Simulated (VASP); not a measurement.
# CrCl3 (P-1) in VASP: a series of runs, part 2 of 2

VASP 6.6.1. Earlier steps stand in the parts before.

**3. Single point, PBEsol+U, collinear spin**

INCAR reads:

```
SYSTEM = CrCl3
PREC = Accurate ; ENCUT = 520
EDIFF = 1E-6 ; ISMEAR = -1
SIGMA = 0.05 ; LREAL = Auto
LASPH = .TRUE. ; NELM = 150
ALGO = Normal ; ISIF = 2
LWAVE = .FALSE. ; LCHARG = .FALSE.
ISPIN = 2 ; MAGMOM = 3.09 -3.09 -3.09 3.09 -0.07 0.07 -0.07 0.07 0 0 0 0 0.07 -0.07 0.07 -0.07
LORBIT = 11 ; LMAXMIX = 4
LDAU = .TRUE. ; LDAUTYPE = 2
LDAUL = 2 -1 ; LDAUU = 3.5 0
LDAUJ = 0 0 ; LDAUPRINT = 1
GGA = PS ; NBANDS = 84
KPAR = 4
```

KPOINTS reads:

```
Automatic mesh
0
G
  3 6 4
  0 0 0
```

POSCAR reads:

```
CrCl3
1.0
   11.9919394284      0.0000000000      0.0000000000
    3.0020157769      5.1951073216      0.0000000000
   -0.9521325814     -1.6335001831      5.9990567184
Cr Cl
4 12
Direct
    0.6667131050      0.8332679600      0.9999969100
    0.1667131050      0.8332679600      0.9999969100
    0.3332868950      0.1667320400      0.0000030900
    0.8332868950      0.1667320400      0.0000030900
    0.8219989150      0.4299099500      0.7775487900
    0.3219989150      0.4299099500      0.7775487900
    0.8223349000      0.9256745000      0.2223340300
    0.3223349000      0.9256745000      0.2223340300
    0.9998351000      0.7866495500      0.7765797400
    0.4998351000      0.7866495500      0.7765797400
    0.0001649000      0.2133504500      0.2234202600
    0.5001649000      0.2133504500      0.2234202600
    0.1776651000      0.0743255000      0.7776659700
    0.6776651000      0.0743255000      0.7776659700
    0.1780010850      0.5700900500      0.2224512100
    0.6780010850      0.5700900500      0.2224512100
```

Potentials or basis: VASP PAW PBE potentials, release 64 (Cr_pv, Cl).

Command:

```
cat potpaw_PBE.64/Cr_pv/POTCAR potpaw_PBE.64/Cl/POTCAR > POTCAR
mpirun -np 4 vasp_std > vasp.out
```

OUTCAR:

```text
SYSTEM = CrCl3
   PREC = Accurate
   ENCUT = 520
   EDIFF = 1E-6
   ISMEAR = -1
   LREAL = Auto
   LASPH = .TRUE.
   NELM = 150
   ISIF = 2
   ISPIN = 2
   LORBIT = 11
   GGA = PS

 ion  position               nearest neighbor table
   1  0.667  0.833  1.000-   7 2.35   5 2.35  14 2.35  16 2.35  12 2.35  10 2.35
   2  0.167  0.833  1.000-   8 2.35   6 2.35  13 2.35  15 2.35  11 2.35   9 2.35
   3  0.333  0.167  0.000-  13 2.35  15 2.35   8 2.35   6 2.35  10 2.35  12 2.35
   4  0.833  0.167  0.000-  14 2.35  16 2.35   7 2.35   5 2.35   9 2.35  11 2.35
   5  0.822  0.430  0.778-   1 2.35   4 2.35
   6  0.322  0.430  0.778-   2 2.35   3 2.35
   7  0.822  0.926  0.222-   1 2.35   4 2.35
   8  0.322  0.926  0.222-   2 2.35   3 2.35
   9  1.000  0.787  0.777-   4 2.35   2 2.35
  10  0.500  0.787  0.777-   3 2.35   1 2.35
  11  0.000  0.213  0.223-   2 2.35   4 2.35
  12  0.500  0.213  0.223-   1 2.35   3 2.35
  13  0.178  0.074  0.778-   3 2.35   2 2.35
  14  0.678  0.074  0.778-   4 2.35   1 2.35
  15  0.178  0.570  0.222-   3 2.35   2 2.35
  16  0.678  0.570  0.222-   4 2.35   1 2.35
[... 11 lines left out ...]
 A1 = (   2.0498831955,   3.5616071385,   5.9990567184)
 A2 = (   3.0020157769,   5.1951073216,   0.0000000000)
 A3 = (  -8.9899236515,   5.1951073216,   0.0000000000)

Analysis of symmetry for initial positions (statically):
=====================================================================
 Subroutine PRICEL returns following result:

  LATTYP: Found a triclinic cell.
 ALAT       =     9.3237937487
 B/A-ratio  =     0.6746135005
 C/A-ratio  =     1.1136085829
 COS(alpha) =     0.0011237421
 COS(beta)  =     0.5575559402
 COS(gamma) =     0.7719591424
[... 12 lines left out ...]
 Subroutine GETGRP returns: Found  2 space group operations
 (whereof  2 operations were pure point group operations)
 out of a pool of  2 trial point group operations.

The static configuration has the point symmetry S_2 .

Analysis of symmetry for dynamics (positions and initial velocities):
=====================================================================
 Subroutine PRICEL returns following result:

  LATTYP: Found a triclinic cell.
 ALAT       =     9.3237937487
 B/A-ratio  =     0.6746135005
 C/A-ratio  =     1.1136085829
 COS(alpha) =     0.0011237421
 COS(beta)  =     0.5575559402
 COS(gamma) =     0.7719591424
[... 12 lines left out ...]
 Subroutine GETGRP returns: Found  2 space group operations
 (whereof  2 operations were pure point group operations)
 out of a pool of  2 trial point group operations.

The dynamic configuration has the point symmetry S_2 .

Analysis of structural, dynamic, and magnetic symmetry:
=====================================================================
 Subroutine PRICEL returns following result:

  LATTYP: Found a triclinic cell.
[... 171 lines left out ...]
  volume of cell :      373.74
 maximum number of plane-waves:     10105
 NGX is ok and might be reduce to    90
   NGX = 45   NGY = 23   NGZ = 23

 number of electron     132.0000008 magnetization      -0.0000000

atom =   1  type =  1  l = 2

 onsite density matrix

spin component  1
[... 116 lines left out ...]
  o =  0.0363  v =  0.0000  0.0000  0.0000  0.0000  0.0000 -0.1314 -0.0908 -0.9830 -0.0520  0.0748      0.0000  0.0000  0.0000  0.0000  0.0000  0.0000  0.0000  0.0000  0.0000  0.0000
  o =  0.0402  v =  0.0000  0.0000  0.0000  0.0000  0.0000 -0.6882 -0.4926  0.1838 -0.2916  0.4061      0.0000  0.0000  0.0000  0.0000  0.0000  0.0000  0.0000  0.0000  0.0000  0.0000
  o =  0.0405  v =  0.0000  0.0000  0.0000  0.0000  0.0000  0.4140  0.2946 -0.0028 -0.4986  0.7023      0.0000  0.0000  0.0000  0.0000  0.0000  0.0000  0.0000  0.0000  0.0000  0.0000
  o =  0.1924  v =  0.0000  0.0000  0.0000  0.0000  0.0000  0.2914 -0.4111 -0.0001  0.7040  0.5005      0.0000  0.0000  0.0000  0.0000  0.0000  0.0000  0.0000  0.0000  0.0000  0.0000
  o =  0.1946  v =  0.0000  0.0000  0.0000  0.0000  0.0000 -0.5028  0.7023  0.0029  0.4100  0.2929      0.0000  0.0000  0.0000  0.0000  0.0000  0.0000  0.0000  0.0000  0.0000  0.0000
  o =  0.3374  v = -0.5040  0.7064 -0.0012  0.4049  0.2882  0.0000  0.0000  0.0000  0.0000  0.0000      0.0000  0.0000  0.0000  0.0000  0.0000  0.0000  0.0000  0.0000  0.0000  0.0000
  o =  0.3415  v =  0.2860 -0.4065 -0.0001  0.7088  0.5005  0.0000  0.0000  0.0000  0.0000  0.0000      0.0000  0.0000  0.0000  0.0000  0.0000  0.0000  0.0000  0.0000  0.0000  0.0000
  o =  0.9318  v =  0.3096  0.2195 -0.8990  0.1266 -0.1782  0.0000  0.0000  0.0000  0.0000  0.0000      0.0000  0.0000  0.0000  0.0000  0.0000  0.0000  0.0000  0.0000  0.0000  0.0000
  o =  0.9331  v = -0.4096 -0.2895 -0.0013  0.4985 -0.7070  0.0000  0.0000  0.0000  0.0000  0.0000      0.0000  0.0000  0.0000  0.0000  0.0000  0.0000  0.0000  0.0000  0.0000  0.0000
  o =  0.9336  v = -0.6329 -0.4514 -0.4380 -0.2628  0.3671  0.0000  0.0000  0.0000  0.0000  0.0000      0.0000  0.0000  0.0000  0.0000  0.0000  0.0000  0.0000  0.0000  0.0000  0.0000

 number of electron     132.0000008 magnetization       0.0000000

 Free energy of the ion-electron system (eV)
  ---------------------------------------------------
  ext. energy  EPLUGINS =         0.00000000
  ---------------------------------------------------
  free energy    TOTEN  =       -74.63699130 eV

  energy without entropy =      -74.63699130  energy(sigma->0) =      -74.63699130

 E-fermi :   1.9309     XC(G=0):  -8.8953

 val. band max:        0.7557184395   @ k =  -0.3333  -0.3333   0.2500
 cond. band min:       3.4307145544   @ k =  -0.3333  -0.3333   0.2500
 fundamental gap:      2.6749961149
 Fermi energy:         1.9309007324

 spin component 1

 k-point     1 :       0.0000    0.0000    0.0000
  band No.  band energies     occupation
      1     -42.6554      1.00000
      2     -42.6531      1.00000
      3     -42.6492      1.00000
      4     -42.6485      1.00000
      5     -42.6457      1.00000
      6     -42.6396      1.00000
[... 3881 lines left out ...]
     77       5.4309      0.00000
     78       5.4782      0.00000

 [... further k-points ...]

 [bands above 78 left out]

------------------------ aborting loop because EDIFF is reached ----------------------------------------

  FORCE on cell =-STRESS in cart. coord.  units (eV):
  Direction    XX          YY          ZZ          XY          YZ          ZX
  --------------------------------------------------------------------------------------
  -------------------------------------------------------------------------------------
  Total        0.1992603      0.3159244      0.7850481      0.1212978      0.0176562      0.0287454
  in kB        0.8542096      1.3543374      3.3654251      0.5199918      0.0756904      0.1232286
  external PRESSURE =       1.8579907 kB  Pullay stress =       0.0000000 kB

 VOLUME and BASIS-vectors are now :
 -----------------------------------------------------------------------------
  energy-cutoff  :      520.00
  volume of cell :      373.74
      direct lattice vectors                 reciprocal lattice vectors
    11.991939428  0.000000000  0.000000000     0.083389347 -0.048186904  0.000114084
     3.002015777  5.195107322  0.000000000     0.000000000  0.192488805  0.052413323
    -0.952132581 -1.633500183  5.999056718     0.000000000  0.000000000  0.166692873

 POSITION                                       TOTAL-FORCE (eV/Angst)
 -----------------------------------------------------------------------------------
      9.54454      2.69542      5.99904        -0.010678      0.006609     -0.000562
      3.54857      2.69542      5.99904        -0.010678      0.006609     -0.000562
      4.49729      0.86619      0.00002         0.010678     -0.006609      0.000562
     10.49326      0.86619      0.00002         0.010678     -0.006609      0.000562
     10.40763      0.96330      4.66456         0.013331      0.014184     -0.015976
      4.41166      0.96330      4.66456         0.013331      0.014184     -0.015976
[... 8 lines left out ...]
      3.63419      2.59830      1.33450        -0.013331     -0.014184      0.015976
      9.63016      2.59830      1.33450        -0.013331     -0.014184      0.015976
 -----------------------------------------------------------------------------------
    total drift:                                0.000000      0.000000      0.000000

  FREE ENERGIE OF THE ION-ELECTRON SYSTEM (eV)
  ---------------------------------------------------
  free  energy   TOTEN  =       -74.6369913043 eV

  energy  without entropy=      -74.6369913043  energy(sigma->0) =      -74.63699130

 total charge

# of ion       s       p       d       tot
------------------------------------------
    1        0.273   6.285   3.956  10.514
    2        0.273   6.285   3.956  10.514
    3        0.273   6.285   3.956  10.514
    4        0.273   6.285   3.956  10.514
    5        1.594   3.502   0.000   5.096
    6        1.594   3.502   0.000   5.096
[... 8 lines left out ...]
   15        1.594   3.502   0.000   5.096
   16        1.594   3.502   0.000   5.096
--------------------------------------------------
tot         20.214  67.170  15.824 103.208

 magnetization (x)

# of ion       s       p       d       tot
------------------------------------------
    1        0.023   0.030   2.966   3.020
    2       -0.023  -0.030  -2.966  -3.020
    3       -0.023  -0.030  -2.966  -3.020
    4        0.023   0.030   2.966   3.020
    5       -0.001  -0.053   0.000  -0.055
    6        0.001   0.053   0.000   0.055
[... 8 lines left out ...]
   15        0.001   0.053   0.000   0.055
   16       -0.001  -0.053   0.000  -0.055
--------------------------------------------------
tot          0.000   0.000   0.000   0.000
```

Wall time 16 min (4 MPI ranks of Intel Xeon 6975P-C (Granite Rapids), shared host); peak memory 1.6 GiB.

What came out:

```
Free energy                                           : -74.6370 eV
Pressure                                              : 0.2 GPa
Largest force                                         : 0.061 eV/Å
Band gap on the k mesh                                : 2.67 eV
Net moment                                            : 0.00 μB per cell
Site moments                                          : Cr +3.02, -3.02; Cl -0.06, +0.06, -0.00, +0.00 μB
Valence electrons inside the program's atomic spheres : Cr 10.51; Cl 5.10
```

Forces on the atoms (eV/Å):
```
Cr  -0.011  0.007 -0.001
Cr  -0.011  0.007 -0.001
Cr   0.011 -0.007  0.001
Cr   0.011 -0.007  0.001
Cl   0.013  0.014 -0.016
Cl   0.013  0.014 -0.016
Cl  -0.006 -0.018  0.019
Cl  -0.006 -0.018  0.019
Cl  -0.022 -0.037 -0.043
Cl  -0.022 -0.037 -0.043
Cl   0.022  0.037  0.043
Cl   0.022  0.037  0.043
Cl   0.006  0.018 -0.019
Cl   0.006  0.018 -0.019
Cl  -0.013 -0.014  0.016
Cl  -0.013 -0.014  0.016
```

Levels at points of the mesh, in eV from the valence-band top:
Spin up:
```tsv
k point	band 62	band 63	band 64	band 65	band 66	band 67	band 68	band 69	band 70	band 71
(0.00, 0.00, 0.00)	-0.38	-0.25	-0.15	-0.13	-0.03	2.73	2.78	2.83	2.90	4.12
(0.00, 0.50, 0.00)	-0.47	-0.24	-0.24	-0.13	-0.13	2.68	2.68	2.80	2.80	4.02
(0.00, 0.00, 0.50)	-0.40	-0.25	-0.22	-0.19	-0.17	2.69	2.73	2.73	2.89	4.11
(0.00, 0.50, 0.50)	-0.34	-0.33	-0.33	-0.13	-0.13	2.71	2.71	2.85	2.85	3.97
```
Spin down:
```csv
k point,band 62,band 63,band 64,band 65,band 66,band 67,band 68,band 69,band 70,band 71
"(0.00, 0.00, 0.00)",-0.38,-0.25,-0.15,-0.13,-0.03,2.73,2.78,2.83,2.90,4.12
"(0.00, 0.50, 0.00)",-0.47,-0.24,-0.24,-0.13,-0.13,2.68,2.68,2.80,2.80,4.02
"(0.00, 0.00, 0.50)",-0.40,-0.25,-0.22,-0.19,-0.17,2.69,2.73,2.73,2.89,4.11
"(0.00, 0.50, 0.50)",-0.34,-0.33,-0.33,-0.13,-0.13,2.71,2.71,2.85,2.85,3.97
```

Eigenvalues of the final occupation matrices:
```tsv
site	spin	trace	eigenvalues
site 1 d	1	3.48	0.34 0.34 0.93 0.93 0.93
site 1 d	2	0.50	0.04 0.04 0.04 0.19 0.19
site 2 d	1	0.50	0.04 0.04 0.04 0.19 0.19
site 2 d	2	3.48	0.34 0.34 0.93 0.93 0.93
site 3 d	1	0.50	0.04 0.04 0.04 0.19 0.19
site 3 d	2	3.48	0.34 0.34 0.93 0.93 0.93
site 4 d	1	3.48	0.34 0.34 0.93 0.93 0.93
site 4 d	2	0.50	0.04 0.04 0.04 0.19 0.19
```

Caveat: the PAW data sets were made with another functional, which shifts forces and pressure a little. A k mesh can miss the band edges.
